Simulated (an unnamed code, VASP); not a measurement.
**Cross-check of GeS2 (GeS2 monolayer (from P4_2/nmc)) between VASP and the unnamed code**

One calculation is typed for both programs; each brings its own data sets. How far apart do they land? Of the first pair: The structure shown is the start of the unnamed-code relaxation below; VASP solves that cell, so the two are compared at the walk's first step.

Calculated with the unnamed code; plane waves, with VASP 6.6.1 beside it; PBE.

**1. The structure**

The cell holds 3 atoms: 1 Ge and 2 S. Its edges and angles: a = 3.487 Å, b = 3.487 Å, c = 29.420 Å, α = 90.0°, β = 90.0°, γ = 90.0°. Vacuum lies along c. The height across the vacuum is the one that the program set for its solve, not the one typed.

**2. The unnamed code: relaxation, PBE**

The unnamed code runs on its default PAW (the set named soft_2) files.

The two programs are compared at the cell with which this relaxation starts, whose forces are those of its first step.

Input file input.yaml:

```yaml
crystal:
  lattice:
    - [3.48735, 0.0, 0.0]
    - [0.0, 3.48735, 0.0]
    - [0.0, 0.0, 26.809972]
  atoms:
    - { symbol: Ge, position: [1.0, 1.0, 0.5] }
    - { symbol: S, position: [0.5, 1.0, 0.5524053] }
    - { symbol: S, position: [1.0, 0.5, 0.4475947] }
  periodic: [true, true, false]
basis:
  ecutwfc: 420
  xc_grid: 2
hamiltonian:
  xc: pbe
kpoints:
  mp_grid: { grid: [10, 10, 1] }
scf:
  occupations: { method: fermi_dirac, width: 0.02 }
  max_iter: 100
relax:
  f_tol: 0.005
  max_steps: 60
  cell: {}
output:
  forces: true
checkpoint:
  write: "../cell.run"
  compress: false
  write_wavefunctions: false
  write_every: 100000
```

On the command line:

```bash
> dft run input.yaml --threads 4 --pin off --max-ram 10362MiB --backend cpu --events-out ev --progress --plain --runs-dir out
```

Numbers of over 12 decimals in the logs are rounded to 6 here.

Output:

```text
Warning: crystal.periodic: the lattice vector that does not repeat stood 0.000° off the slab's normal, 26.810 Å along it as the deck builds it. The run solves the slab on a vector along the normal, 29.420 Å long, with every atom where it was (on the deck's vector they left 24.00 Å outside them, and the widest stretch free of ions among them is 1.40 Å). A fractional position that the run reports is one of the run's ce [...]
crystal.periodic: the lattice vector that does not repeat stood 0.000° off the slab's normal, 26.810 Å along it as the deck builds it. The run solves the slab on a vector along the normal, 29.420 Å long, with every atom where it was (on the deck's vector they left 24.00 Å outside them, and the widest stretch free of ions among them is 1.40 Å). A fractional position that the run reports is one of the run's cell, which [...]
Engine: dft, aarch64-unknown-linux-gnu
Pseudopotentials: kind: paw
Pseudopotential: Ge, paw, valence charge 14, recommended cutoff 420 eV (normal), Ge.paw
Pseudopotential: S, paw, valence charge 6, recommended cutoff 420 eV (normal), S.paw
Functional definition: PBE
  parameter kappa = 0.804
  parameter beta = 0.066725
  exchange = pbe_x(kappa = kappa, mu = beta*pi^2/3)
  correlation = pbe_c(beta = beta)
Crystal: 3 atoms, lattice volume = 357.794 Å³
Basis set: ecut = 420 eV, 6911 PW (Γ), exchange–correlation on 48×48×400 points (8 copies of the dense FFT grid, shifted against one another)
Bands: 17, of which v1, the nominal top of the filled ones, is band 13 counted from 1 (12 counted from 0)
Symmetry: 8 space group operations
Space group: P-4m2 (ITA 115), of the structure as read, at distance tolerance 7.1e-5 Å
k-points: 21 of 100
Non-local potential: Ge, projectors of the file, l = 0: 2, l = 1: 2, l = 2: 3, l = 3: 1
Non-local potential: S, projectors of the file, l = 0: 2, l = 1: 2, l = 2: 2
PAW form: soft (Blöchl's): semilocal exchange-correlation on the pseudo side does not see the compensation charge
PAW one-centre angular grid: Ge, 590 points (default); XC on 64 Gauss nodes
PAW one-centre angular grid: S, 110 points (default); XC on 64 Gauss nodes
Initial density: superposition of atomic densities (neutral atoms: chi_scale 0, normalization atom), corrected by the library's trained network
Initial wavefunctions: pseudopotential atomic-orbital guess
Functional: x = pbe(κ = 0.804, μ = 0.219515), c = pbe(β = 0.066725)
SCF iter   1: F=—  HF=-6099.937789 eV  |F-HF|=—  |Δ(HF+E_count)|=         —  Δρ=6.64e-4  dr2=1.15e-3  ethr=1.77e-3  ⟨swp⟩=10.9  Hψ=2839  notcnv=0
preconditioner: auto → none  [insulator: Δε(μ)=1.443 eV  Ē_g=10.053 eV  σ=0.020 eV  W_gap=1.00  n_scr=16 (ndim 8)  ℏωp=7.9 eV  f_vac=0.779  D(μ)=0.00/eV (n_scr^D=0)  ε∞_Penn≈1.6]
[...]
relax step   1: F+E_penalty+E_count = -6099.93850145 eV  Δ(F+E_penalty+E_count) = +0.000e0 eV  max|allowed force component| = 3.608e-1 eV/Å  Δτ_max = 0.0000 Å  P = +0.985 N/m  Ω = 357.794 Å³  fix = [c, alpha, beta]  reactions: c +0.000 N/m  (6 SCF iters, dr2 threshold 1.00e-7 eV, accepted)
[...]
relax step   2: F+E_penalty+E_count = -6099.94895904 eV  Δ(F+E_penalty+E_count) = -1.046e-2 eV  max|allowed force component| = 2.993e-2 eV/Å  Δτ_max = 0.0219 Å  P = +0.435 N/m  Ω = 359.109 Å³  energy of the carried Pulay correction = -2.457e-5 eV  fix = [c, alpha, beta]  reactions: c +0.000 N/m  (5 SCF iters, dr2 threshold 3.00e-7 eV, accepted)
[...]
relax step   3: F+E_penalty+E_count = -6099.95051723 eV  Δ(F+E_penalty+E_count) = -1.558e-3 eV  max|allowed force component| = 1.904e-3 eV/Å  Δτ_max = 0.0013 Å  P = +0.097 N/m  Ω = 362.041 Å³  energy of the carried Pulay correction = -7.904e-5 eV  fix = [c, alpha, beta]  reactions: c +0.000 N/m  (5 SCF iters, dr2 threshold 2.88e-7 eV, accepted)
[...]
relax step   4: F+E_penalty+E_count = -6099.95060560 eV  Δ(F+E_penalty+E_count) = -8.838e-5 eV  max|allowed force component| = 8.759e-4 eV/Å  Δτ_max = 0.0013 Å  P = +0.002 N/m  Ω = 363.018 Å³  energy of the carried Pulay correction = -9.708e-5 eV  fix = [c, alpha, beta]  reactions: c +0.000 N/m  (5 SCF iters, dr2 threshold 1.45e-8 eV, accepted)
[...]
relax step   5: F+E_penalty+E_count = -6099.95070160 eV  Δ(F+E_penalty+E_count) = -9.599e-5 eV  max|allowed force component| = 9.180e-4 eV/Å  Δτ_max = 0.0000 Å  P = +0.002 N/m  Ω = 363.018 Å³  fix = [c, alpha, beta]  reactions: c +0.000 N/m  stress off target by 1.98e-3 N/m on what of the cell is left free  SCF on the basis re-selected at this cell (its energy is not comparable with the rows above)  (7 SCF iters)
basis re-selected at this cell: Δ(F+E_penalty+E_count) = -9.599e-5 eV, ΔP = +0.000 N/m vs the last step (what re-selecting the basis moved, of the pressure what is left beyond the Pulay correction that the steps carried, after the strain that the cell walked since its last selection, with what the two solves' SCF thresholds leave and, on support functions, any second-order correction that the steps lacked; it is no m [...]
SCF converged after 7 iterations
Free energy (F): -6099.950702 eV
Harris-Foulkes:  -6099.950702 eV  (|F-HF|=2.31e-9)
Internal energy: -6099.950702 eV  (E = F + TS)
E sigma→0 (E₀):  -6099.950702 eV
Fermi energy:    -5.006100 eV
--- Per-component energies (eV) ---
  E_band       = -491.835955
  E_kinetic    = 322.358677
  E_local      = -33153.803756  (includes V_loc(G=0)·N_el)
  E_nonlocal   = 477.983155
  E_hartree    = 16212.469090
  E_xc         = -267.977857
  E_vxc        = -237.055660  (∫ρ·V_xc dr)
  E_paw        = -3222.570583  (= ΣΔE_a)
  E_vpaw       = -326.256971  (= ΣTr[D̂ρ^β])
  E_aug_tail   = 0.000296  (compensation charges beyond the density's cutoff)
  E_ewald      = 13531.590277
  E_smearing   = -0.000000  (= −TS)
  E_closure    = -0.000000  (closes the sum)
  Σ components = -6099.950702   (vs F -6099.950702, Δ=0.00e0)
--- Forces (eV/Å), atoms counted from 1 ---
  atom   1  Ge     0.00000000     0.00000000    -0.00000000
  atom   2  S     -0.00000000     0.00000000    -0.00091799
  atom   3  S     -0.00000000     0.00000000     0.00091799
  max |Σ_I F_I| component: 1.80e-16 eV/Å
--- 2D stress c σ (N/m, compression-positive) ---
        0.001977       0.000000      -0.000000
        0.000000       0.001977      -0.000000
       -0.000000      -0.000000       0.000000
  P = ½ c Tr σ = 0.0020 N/m
--- Relaxed structure (4 steps of the walk, 4 accepted, 1 SCFs on fresh bases) ---
  F+E_penalty+E_count = -6099.95070160 eV   max|allowed force component| = 9.180e-4 eV/Å   (the final SCF, on the basis selected at the relaxed cell)
  cell:  # Å, volume = 363.0178 Å³
    - [3.512717, 0, 0]
    - [0, 3.512717, 0.0]
    - [0, 0.0, 29.419939]
  atoms:
    - { symbol: Ge, position: [1.000000, 1.000000, 0.455643] }
    - { symbol: S, position: [0.500000, 1.000000, 0.504056] }
    - { symbol: S, position: [1.000000, 0.500000, 0.407230] }
```

Elapsed: 12 s, on 4 threads of Arm Neoverse V1, shared host; peak memory 0.58 GiB.

In the SCF lines HF is the Harris–Foulkes energy and dr2 the Hartree energy of the density residual, in eV; the loop may stop once dr2 is under the threshold and the program's other checks hold. Hψ counts applications of the Hamiltonian.

**3. VASP: single point, PBE, start cell, pair 1**

The same cell, functional, mesh and smearing now go to VASP, with its own data sets.

Lines of VASP's logs that name or quote its potential files are left out.

Input file INCAR:

```
SYSTEM = GeS2
PREC = Accurate
ENCUT = 410
EDIFF = 1E-06
NELM = 120
ISMEAR = -1
SIGMA = 0.02
LREAL = .FALSE.
ALGO = Normal
GGA = PE
NBANDS = 19
LORBIT = 11
LWAVE = .FALSE.
LCHARG = .FALSE.
ISIF = 2
LDIPOL = .TRUE.
IDIPOL = 3
DIPOL = 0.5 0.5 0.456
LVHAR = .TRUE.
LASPH = .TRUE.
GGA_COMPAT = .FALSE.
EFERMI = MIDGAP
NELMDL = -8
```

Input file POSCAR:

```
GeS2
1.0
    3.4873500000      0.0000000000      0.0000000000
    0.0000000000      3.4873500000      0.0000000000
    0.0000000000      0.0000000000     29.4199390000
Ge S
1 2
Direct
    0.0000000000      0.0000000000      0.4556428890
    0.5000000000      0.0000000000      0.5033991063
    0.0000000000      0.5000000000      0.4078866717
```

Input file KPOINTS:

```
Automatic mesh
0
Gamma
10 10 1
0 0 0
```

The projector-augmented-wave data sets are Ge_d and S (PBE family, release 64).

On the command line:

```bash
> mpirun -np 1 vasp_std
```

Output:

```text
[banner, memory and clock lines left out]
running    1 mpi-ranks, on    1 nodes
 distrk:  each k-point on    1 cores,    1 groups
 distr:  one band on    1 cores,    1 groups

 POSCAR found type information on POSCAR GeS
 POSCAR found :  2 types and       3 ions
 LDA part: xc-table for (Slater+PW92), standard interpolation
 POSCAR, INCAR and KPOINTS ok, starting setup
 FFT: planning ... GRIDC
 FFT: planning ... GRID_SOFT
 FFT: planning ... GRID
 WAVECAR not read
 entering main loop
       N       E                     dE             d eps       ncg     rms          rms(c)
DAV:   1     0.171171516630E+03    0.17117E+03   -0.99336E+03   942   0.101E+03
DAV:   2     0.105881348266E+02   -0.16058E+03   -0.15500E+03  1041   0.220E+02
DAV:   3    -0.134575269181E+02   -0.24046E+02   -0.23991E+02  1132   0.101E+02
DAV:   4    -0.140829255644E+02   -0.62540E+00   -0.62455E+00  1051   0.224E+01
DAV:   5    -0.141061874482E+02   -0.23262E-01   -0.23259E-01  1259   0.374E+00
DAV:   6    -0.141064985550E+02   -0.31111E-03   -0.31110E-03  1211   0.363E-01
DAV:   7    -0.141065119510E+02   -0.13396E-04   -0.13396E-04  1278   0.653E-02
DAV:   8    -0.141065127398E+02   -0.78884E-06   -0.78883E-06  1206   0.146E-02    0.101E+01
DAV:   9    -0.136506255486E+02    0.45589E+00   -0.94706E-01  1250   0.106E+01    0.759E+00
DAV:  10    -0.136217957004E+02    0.28830E-01   -0.58593E-01   995   0.428E+00    0.143E+00
DAV:  11    -0.135979292760E+02    0.23866E-01   -0.11083E-01  1158   0.281E+00    0.625E-01
DAV:  12    -0.135983579741E+02   -0.42870E-03   -0.70566E-03   928   0.486E-01    0.137E-01
DAV:  13    -0.135983267807E+02    0.31193E-04   -0.83025E-04  1265   0.399E-01    0.823E-02
DAV:  14    -0.135983076220E+02    0.19159E-04   -0.24186E-04  1019   0.975E-02    0.194E-02
[...]
DAV:  19    -0.135986366617E+02   -0.10001E-04   -0.76953E-07   939   0.623E-03    0.422E-03
DAV:  20    -0.135986775734E+02   -0.40912E-04   -0.11447E-06   830   0.825E-03    0.305E-03
DAV:  21    -0.135986832502E+02   -0.56769E-05   -0.14802E-07   866   0.207E-03    0.195E-03
DAV:  22    -0.135986928473E+02   -0.95971E-05   -0.29362E-07   832   0.366E-03    0.970E-04
DAV:  23    -0.135986970530E+02   -0.42057E-05   -0.79361E-08   802   0.133E-03    0.484E-04
DAV:  24    -0.135986988176E+02   -0.17646E-05   -0.19732E-08   826   0.111E-03    0.313E-04
DAV:  25    -0.135987006400E+02   -0.18224E-05   -0.25121E-08   813   0.779E-04    0.127E-04
DAV:  26    -0.135987011184E+02   -0.47835E-06   -0.23408E-09   751   0.325E-04
   1 F= -.13598701E+02 E0= -.13598701E+02  d E =-.100390E-17
```

Hardware: 1 MPI rank of Intel Xeon Platinum 8488C (Sapphire Rapids), shared host.

(Part 1 of 2 ends here.)

[Lines on the potential files, build, host, timing and source positions are cut from VASP's logs without a mark.]

[Logs are printed without paths, hosts, clocks, repeated set-up lines and the standing remarks that a program may print on its own settings, such as how far it seeks lower states.]

[Hosts, paths, dates, database ids (printed as entryN), source tags and the programs' standing remarks are cut or masked in the printed files.]

[VASP runs that did not converge can be left out without a line of their own.]
